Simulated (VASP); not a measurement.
# Settings for MgH₂: molecular dynamics at constant energy

MgH₂, Pca2_1 (no. 29), 24 atoms in the cell. PBE, molecular dynamics; PAW potentials Mg, H (PBE set). VASP 6.6.1.

Wanted: spread of the conserved energy within 1 meV/atom.

Ensemble: NVE; Temperature set (K): 600; Hydrogen mass (amu): natural.

POSCAR:
```
MgH2
1.0
    4.8637515200      0.0000000000      0.0000000000
    0.0000000000      9.2920164600      0.0000000000
    0.0000000000      0.0000000000      4.7386725500
Mg H
8 16
Direct
    0.0296111500      0.1319662100      0.2484411400
    0.0296111500      0.6319662100      0.2484411400
    0.5296111500      0.3680337900      0.2484411400
    0.5296111500      0.8680337900      0.2484411400
    0.4703888500      0.1319662100      0.7484411400
    0.4703888500      0.6319662100      0.7484411400
    0.9703888500      0.3680337900      0.7484411400
    0.9703888500      0.8680337900      0.7484411400
    0.8797788600      0.4531843450      0.3611411100
    0.8797788600      0.9531843450      0.3611411100
    0.7427936800      0.2230132300      0.0288187500
    0.7427936800      0.7230132300      0.0288187500
    0.7572063200      0.2230132300      0.5288187500
    0.7572063200      0.7230132300      0.5288187500
    0.1202211400      0.0468156550      0.8611411100
    0.1202211400      0.5468156550      0.8611411100
    0.6202211400      0.4531843450      0.8611411100
    0.6202211400      0.9531843450      0.8611411100
    0.2572063200      0.2769867700      0.5288187500
    0.2572063200      0.7769867700      0.5288187500
    0.3797788600      0.0468156550      0.3611411100
    0.3797788600      0.5468156550      0.3611411100
    0.2427936800      0.2769867700      0.0288187500
    0.2427936800      0.7769867700      0.0288187500
```

## Time step (fs)

| Time step (fs) | Spread of the conserved energy (meV/atom) | Time (s) |
|---|---|---|
| 3 | 5.0 | 52 |
| 2 | 2.0 | 44 |
| 1.5 | 1.1 | 56 |
| 1 | 0.5 | 112 |
| 0.75 | 0.3 | 100 |
| 0.5 | 0.1 | 131 |
| 0.25 (reference) | 0.0 | 253 |

Chosen: 1, the loosest value from which every tighter one stays within the tolerance.

## All choices together

| Input | Spread of the conserved energy (meV/atom) | Time (s) |
|---|---|---|
| chosen settings | 0.5 | 112 |
| reference settings throughout | 0.0 | 253 |

The tolerance is met.

## The input

INCAR:
```
SYSTEM = MgH2
ALGO = Normal
ANDERSEN_PROB = 0.0
EDIFF = 1E-6
ENCUT = 250
GGA = PE
IBRION = 0
ISIF = 2
ISMEAR = 0
ISYM = 0
KPAR = 2
LASPH = .True.
LCHARG = .False.
LREAL = Auto
LWAVE = .False.
MDALGO = 1
NCORE = 2
NELM = 60
NELMIN = 4
NSW = 40
POTIM = 1.0
PREC = Normal
RANDOM_SEED = 735412 0 0
SIGMA = 0.05
TEBEG = 600
```

KPOINTS:
```
k-points
0
Monkhorst-Pack
  2 1 2
```

Commands:
```
cat potpaw_PBE.64/Mg/POTCAR potpaw_PBE.64/H/POTCAR > POTCAR
mpirun -np 4 vasp_std > vasp.out
```

Limits: 40 fs of 24 atoms are too short for converged averages; the cell is only 4.7 Å across, so each atom moves in step with near copies of itself.

The chosen input took VASP 6.6.1 112 s on 4 cores (Intel Xeon Platinum 8488C (Sapphire Rapids)), a shared host.

## An input that fails: time step far too long

It runs to its end, but against the starting run it is off by 18.0 meV/atom in the spread of the conserved energy.

Changed tags against the starting input:
```
- NSW = 80
- POTIM = 0.5
+ NSW = 20
+ POTIM = 5
```
